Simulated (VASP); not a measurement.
# TaO2 (P4_2/mnm) in VASP: further runs

Runs on TaO2. Level: r2SCAN. Tasks: single point.

Program: VASP 6.6.1. These are calculated values, not measurements. Logs are shortened: lines on timing, memory, paths and dates and some standing lists are left out, and cuts for length are marked.

## 1. The cell of the first run

Symmetry: P4_2/mnm, No. 136, tetragonal system. The conventional cell has a = 4.875 Å, b = 4.875 Å, c = 2.778 Å, α = 90.00°, β = 90.00°, γ = 90.00°. Ta (site symmetry mmm) has 6 O at 1.95 to 2.04 Å within 2.6 Å. Within 2.6 Å of O (site symmetry m2m) lie 3 Ta at 1.95 to 2.04 Å.

## 2. Single point, r2SCAN (11.01 Å³/atom)

POSCAR reads:

```
TaO2
1.0
    4.8754634349      0.0000000000      0.0000000000
    0.0000000000      4.8754634349      0.0000000000
    0.0000000000      0.0000000000      2.7779849308
Ta O
2 4
Direct
    0.0000000000      0.0000000000      0.5000000000
    0.5000000000      0.5000000000      0.0000000000
    0.7166109264      0.2833890736      0.5000000000
    0.2833890736      0.7166109264      0.5000000000
    0.2166109264      0.2166109264      0.0000000000
    0.7833890736      0.7833890736      0.0000000000
```

INCAR.step1 reads:

```
PREC = Accurate
ENCUT = 520
ISMEAR = 0
SIGMA = 0.1
LREAL = False
LASPH = True
NELM = 60
NBANDS = 32
GGA = PE
ALGO = Normal
EDIFF = 1E-4
LWAVE = True
LCHARG = False
```

INCAR.step2 reads:

```
PREC = Accurate
ENCUT = 520
EDIFF = 1E-7
ISMEAR = 0
SIGMA = 0.1
LREAL = False
LASPH = True
NELM = 60
ALGO = Normal
ISIF = 2
LWAVE = False
LCHARG = False
METAGGA = R2SCAN
LMIXTAU = True
NBANDS = 32
ISTART = 1
```

KPOINTS reads:

```
Automatic mesh
0
Gamma
  8 8 12
```

Potentials or basis: VASP PAW PBE potentials, release 64 (Ta_pv, O).

Started as:

```console
$ cat potpaw_PBE.64/Ta_pv/POTCAR potpaw_PBE.64/O/POTCAR > POTCAR
$ cp INCAR.step1 INCAR
$ mpirun -np 1 vasp_std > vasp.out
$ cp INCAR.step2 INCAR
$ mpirun -np 1 vasp_std > vasp.out
```

OUTCAR:

```text
PREC = Accurate
   ENCUT = 520
   EDIFF = 1E-7
   ISMEAR = 0
   LREAL = False
   LASPH = True
   NELM = 60
   ISIF = 2
   METAGGA = R2SCAN
   ISTART = 1

 ion  position               nearest neighbor table
   1  0.000  0.000  0.500-   3 1.95   4 1.95   5 2.04   6 2.04   5 2.04   6 2.04
   2  0.500  0.500  0.000-   5 1.95   6 1.95   3 2.04   4 2.04   3 2.04   4 2.04
   3  0.717  0.283  0.500-   1 1.95   2 2.04   2 2.04
   4  0.283  0.717  0.500-   1 1.95   2 2.04   2 2.04
   5  0.217  0.217  0.000-   2 1.95   1 2.04   1 2.04
   6  0.783  0.783  0.000-   2 1.95   1 2.04   1 2.04

  LATTYP: Found a simple tetragonal cell.
 ALAT       =     4.8754634349
 C/A-ratio  =     0.5697888966

  Lattice vectors:

 A1 = (   4.8754634349,   0.0000000000,   0.0000000000)
 A2 = (   0.0000000000,   4.8754634349,   0.0000000000)
 A3 = (   0.0000000000,   0.0000000000,   2.7779849308)

Analysis of symmetry for initial positions (statically):
=====================================================================
 Subroutine PRICEL returns:
 Original cell was already a primitive cell.

 Routine SETGRP: Setting up the symmetry group for a
 simple tetragonal supercell.

 Subroutine GETGRP returns: Found 16 space group operations
 (whereof  8 operations were pure point group operations)
 out of a pool of 16 trial point group operations.

The static configuration has the point symmetry D_2h.
 The point group associated with its full space group is D_4h.

Analysis of symmetry for dynamics (positions and initial velocities):
=====================================================================
 Subroutine PRICEL returns:
 Original cell was already a primitive cell.

 Routine SETGRP: Setting up the symmetry group for a
 simple tetragonal supercell.

 Subroutine GETGRP returns: Found 16 space group operations
 (whereof  8 operations were pure point group operations)
 out of a pool of 16 trial point group operations.

The dynamic configuration has the point symmetry D_2h.
 The point group associated with its full space group is D_4h.

 Subroutine INISYM returns: Found 16 space group operations
 (whereof  8 operations are pure point group operations),
 and found     1 'primitive' translations

----------------------------------------------------------------------------------------

                                     Primitive cell

  volume of cell :      66.0331

  direct lattice vectors                    reciprocal lattice vectors
     4.875463435  0.000000000  0.000000000     0.205108707  0.000000000  0.000000000
     0.000000000  4.875463435  0.000000000     0.000000000  0.205108707  0.000000000
     0.000000000  0.000000000  2.777984931     0.000000000  0.000000000  0.359973155

  length of vectors
     4.875463435  4.875463435  2.777984931     0.205108707  0.205108707  0.359973155

  position of ions in fractional coordinates (direct lattice)
     0.000000000  0.000000000  0.500000000
     0.500000000  0.500000000  0.000000000
     0.716610926  0.283389074  0.500000000
     0.283389074  0.716610926  0.500000000
     0.216610926  0.216610926  0.000000000
     0.783389074  0.783389074  0.000000000

  ion indices of the primitive-cell ions
   primitive index   ion index
                 1           1
                 2           2
                 3           3
                 4           4
                 5           5
                 6           6

----------------------------------------------------------------------------------------

 KPOINTS: Automatic mesh

Automatic generation of k-mesh.
 Grid dimensions read from file:
 generate k-points for:    8    8   12

 Generating k-lattice:

  Cartesian coordinates                     Fractional coordinates (reciprocal lattice)
     0.025638588  0.000000000  0.000000000     0.125000000  0.000000000  0.000000000
     0.000000000  0.025638588  0.000000000     0.000000000  0.125000000  0.000000000
     0.000000000  0.000000000  0.029997763     0.000000000  0.000000000  0.083333333

  Length of vectors
     0.025638588  0.025638588  0.029997763

  Shift w.r.t. Gamma in fractional coordinates (k-lattice)
     0.000000000  0.000000000  0.000000000

 Subroutine IBZKPT returns following result:
 ===========================================

 Found    105 irreducible k-points:

 Following reciprocal coordinates:
            Coordinates               Weight
  0.000000  0.000000  0.000000      1.000000
  0.125000  0.000000  0.000000      4.000000
  0.250000  0.000000  0.000000      4.000000
  0.375000  0.000000  0.000000      4.000000
  0.500000  0.000000  0.000000      2.000000
  0.125000  0.125000  0.000000      4.000000
[... 16 lines left out ...]
  0.375000  0.125000  0.083333     16.000000
  0.500000  0.125000  0.083333      8.000000
 [... further k-points ...]
   k-points           NKPTS =    105   k-points in BZ     NKDIM =    105   number of bands    NBANDS=     32
   number of dos      NEDOS =    301   number of ions     NIONS =      6
   total plane-waves  NPLWV =  31104
   dimension x,y,z NGX =    36 NGY =   36 NGZ =   24
   dimension x,y,z NGXF=    72 NGYF=   72 NGZF=   48
   ions per type =               2   4
   NGX,Y,Z   is equivalent  to a cutoff of  12.28, 12.28, 14.36 a.u.
   NGXF,Y,Z  is equivalent  to a cutoff of  24.55, 24.55, 28.73 a.u.
 SYSTEM =  unknown system
   PREC   = accura    normal or accurate (medium, high low for compatibility)
   ISTART =      1    job   : 0-new  1-cont  2-samecut
   ICHARG =      0    charge: 1-file 2-atom 10-const
   ISPIN  =      1    spin polarized calculation?
   LNONCOLLINEAR =      F non collinear calculations
   LSORBIT =      F    spin-orbit coupling
   LASPH  =      T    aspherical Exc in radial PAW
   ENCUT  =  520.0 eV  38.22 Ry    6.18 a.u.   9.07  9.07  5.17*2*pi/ulx,y,z
   NELM   =     60;   NELMIN=  2; NELMDL=  0     # of ELM steps
   EDIFF  = 0.1E-06   stopping-criterion for ELM
   LREAL  =      F    real-space projection
   EDIFFG = 0.1E-05   stopping-criterion for IOM
   NSW    =      0    number of steps for IOM
   IBRION =     -1    ionic relax: 0-MD 1-quasi-New 2-CG
   NFREE  =      0    steps in history (QN), initial steepest desc. (CG)
   ISIF   =      2    stress and relaxation
   ISYM   =      2    0-nonsym 1-usesym 2-fastsym
   POTIM  = 0.5000    time-step for ionic-motion
   TEBEG  =    0.0;   TEEND  =   0.0 temperature during run
   PSTRESS=    0.0 pullay stress
   NELECT =      46.0000    total number of electrons
   NUPDOWN=      -1.0000    fix difference up-down
   EMIN   =  10.00;   EMAX   =-10.00  energy-range for DOS
   EFERMI =   0.00;   METHOD = LEGACY
   ISMEAR =     0;   SIGMA  =   0.10  broadening in eV -4-tet -1-fermi 0-gaus
   EFERMI_NEDOS =   21; number of points for ismear=-14 and -15
   IALGO  =     38    algorithm
   IMIX   =      4    mixing-type and parameters
     AMIX     =   0.40;   BMIX     =  1.00
     AMIX_MAG =   1.60;   BMIX_MAG =  1.00
  volume/ion in A,a.u.               =      11.01        74.27
  Fermi-wavevector in a.u.,A,eV,Ry     =   1.451243  2.742452 28.655325  2.106107
  Thomas-Fermi vector in A             =   2.568763
   LORBIT       =      0    0 simple, 1 ext, 2 COOP (PROOUT), +10 PAW based schemes
   METAGGA = R2SCAN    functional components
   LHFCALC =     F    Hartree Fock is set to
   AEXX    =    0.0000 exact exchange contribution
   IVDW    =     0    specifies the selected vdW correction
   LEPSILON=     F    determine dielectric tensor
   LRPA    =     F    only Hartree local field effects (RPA)
 non-spin polarized calculation
 Gauss-broadening in eV      SIGMA  =   0.10
  energy-cutoff  :      520.00
  volume of cell :       66.03
 maximum number of plane-waves:      1808
   NGX = 19   NGY = 19   NGZ = 11

 number of electron      46.0000025 magnetization

 Free energy of the ion-electron system (eV)
  ---------------------------------------------------
  ext. energy  EPLUGINS =         0.00000000
  ---------------------------------------------------
  free energy    TOTEN  =      -137.61287120 eV

  energy without entropy =     -137.60573053  energy(sigma->0) =     -137.60930087

 E-fermi :   6.3614     XC(G=0): -12.5704

 val. band max:        6.3568150443   @ k =   0.3750   0.2500   0.4167
 cond. band min:       6.3728811738   @ k =   0.2500   0.2500   0.5000
 fundamental gap:      0.0160661296
 Fermi energy:         6.3614297660

 k-point     1 :       0.0000    0.0000    0.0000
  band No.  band energies     occupation
      1     -31.6182      2.00000
      2     -31.6182      2.00000
      3     -31.2273      2.00000
      4     -31.2273      2.00000
      5     -30.7152      2.00000
      6     -30.6760      2.00000
[... 24 lines left out ...]
     31      13.2640      0.00000
     32      13.2640      0.00000

 k-point     2 :       0.1250    0.0000    0.0000
  band No.  band energies     occupation
      1     -31.6120      2.00000
      2     -31.6116      2.00000
      3     -31.2351      2.00000
      4     -31.2347      2.00000
      5     -30.7137      2.00000
      6     -30.6775      2.00000
[... 24 lines left out ...]
     31      13.1376      0.00000
     32      13.1551      0.00000

 k-point     3 :       0.2500    0.0000    0.0000
  band No.  band energies     occupation
      1     -31.5956      2.00000
      2     -31.5945      2.00000
      3     -31.2551      2.00000
      4     -31.2539      2.00000
      5     -30.7094      2.00000
      6     -30.6817      2.00000
[... 24 lines left out ...]
     31      12.8159      0.00000
     32      12.8667      0.00000

 k-point     4 :       0.3750    0.0000    0.0000
  band No.  band energies     occupation
      1     -31.5767      2.00000
      2     -31.5756      2.00000
      3     -31.2769      2.00000
      4     -31.2757      2.00000
      5     -30.7031      2.00000
      6     -30.6881      2.00000
[... 654 lines left out ...]
     31      12.4139      0.00000
     32      13.0401      0.00000

 k-point    23 :       0.3750    0.1250    0.0833
  band No.  band energies     occupation
      1     -31.5882      2.00000
      2     -31.5604      2.00000
      3     -31.2678      2.00000
      4     -31.2368      2.00000
      5     -30.7933      2.00000
      6     -30.7803      2.00000
[... 24 lines left out ...]
     31      12.2754      0.00000
     32      12.6835      0.00000

 k-point    24 :       0.5000    0.1250    0.0833
  band No.  band energies     occupation
      1     -31.5702      2.00000
      2     -31.5702      2.00000
      3     -31.2574      2.00000
      4     -31.2574      2.00000
      5     -30.7867      2.00000
      6     -30.7867      2.00000
[... 24 lines left out ...]
     31      12.3059      0.00000
     32      12.3059      0.00000

 [... further k-points ...]

------------------------ aborting loop because EDIFF is reached ----------------------------------------

  FORCE on cell =-STRESS in cart. coord.  units (eV):
  Direction    XX          YY          ZZ          XY          YZ          ZX
  --------------------------------------------------------------------------------------
  -------------------------------------------------------------------------------------
  Total        8.8133297      8.8133297      8.9110004      0.0000000      0.0000000      0.0000000
  in kB      213.8399795    213.8399795    216.2097879      0.0000000      0.0000000      0.0000000
  external PRESSURE =     214.6299156 kB  Pullay stress =       0.0000000 kB

 VOLUME and BASIS-vectors are now :
 -----------------------------------------------------------------------------
  energy-cutoff  :      520.00
  volume of cell :       66.03
      direct lattice vectors                 reciprocal lattice vectors
     4.875463435  0.000000000  0.000000000     0.205108707  0.000000000  0.000000000
     0.000000000  4.875463435  0.000000000     0.000000000  0.205108707  0.000000000
     0.000000000  0.000000000  2.777984931     0.000000000  0.000000000  0.359973155

 POSITION                                       TOTAL-FORCE (eV/Angst)
 -----------------------------------------------------------------------------------
      0.00000      0.00000      1.38899         0.000000      0.000000     -0.000000
      2.43773      2.43773      0.00000         0.000000      0.000000     -0.000000
      3.49381      1.38165      1.38899        -0.001880      0.001880     -0.000000
      1.38165      3.49381      1.38899         0.001880     -0.001880     -0.000000
      1.05608      1.05608      0.00000        -0.001880     -0.001880      0.000000
      3.81938      3.81938      0.00000         0.001880      0.001880     -0.000000
 -----------------------------------------------------------------------------------
    total drift:                                0.000000      0.000000      0.000000

  FREE ENERGIE OF THE ION-ELECTRON SYSTEM (eV)
  ---------------------------------------------------
  free  energy   TOTEN  =      -137.6128712027 eV

  energy  without entropy=     -137.6057305349  energy(sigma->0) =     -137.60930087
```

Run time: 6.3 min. Hardware: 1 thread of Intel Xeon Platinum 8488C (Sapphire Rapids), shared host; peak memory 0.3 GiB.

What came out:

```
Free energy            : -137.6129 eV
Pressure               : 21.5 GPa
Band gap on the k mesh : zero (bands 23 and 24 overlap by 3.34 eV)
```

Forces in eV/Å, atoms in the order of the input:
```
Ta   0.000  0.000  0.000
Ta   0.000  0.000  0.000
O   -0.002  0.002  0.000
O    0.002 -0.002  0.000
O   -0.002 -0.002  0.000
O    0.002  0.002  0.000
```

Levels at points of the mesh, in eV from the Fermi level:
| k point | band 20 | band 21 | band 22 | band 23 | band 24 | band 25 | band 26 | band 27 | band 28 | band 29 |
| --- | --- | --- | --- | --- | --- | --- | --- | --- | --- | --- |
| (0.00, 0.00, 0.00) | -4.62 | -4.26 | -3.74 | -2.25 | -1.79 | 0.55 | 2.11 | 2.11 | 3.62 | 4.69 |
| (0.50, 0.00, 0.00) | -5.04 | -4.56 | -4.56 | -1.15 | -1.15 | 2.61 | 2.61 | 3.04 | 3.04 | 5.56 |
| (0.50, 0.50, 0.00) | -5.37 | -4.60 | -4.60 | -2.06 | -2.06 | 2.18 | 2.18 | 3.08 | 3.08 | 5.46 |
| (0.00, 0.00, 0.50) | -6.26 | -5.08 | -5.08 | 1.27 | 1.27 | 1.93 | 1.93 | 4.81 | 4.81 | 6.16 |
| (0.50, 0.00, 0.50) | -5.62 | -4.97 | -4.97 | -0.54 | -0.54 | 2.53 | 2.53 | 4.88 | 4.88 | 5.51 |
| (0.50, 0.50, 0.50) | -5.39 | -4.50 | -4.50 | 0.75 | 0.75 | 1.37 | 1.37 | 4.80 | 4.80 | 6.91 |

Caveat: the cell stands under pressure; the PAW data sets were made with another functional, which shifts forces and pressure a little; spin-orbit coupling is left out, which moves the levels of the heavy elements.

(Continued in part 2 of 2.)

The gap in the log of VASP goes by the Fermi energy; the results here count the filled bands.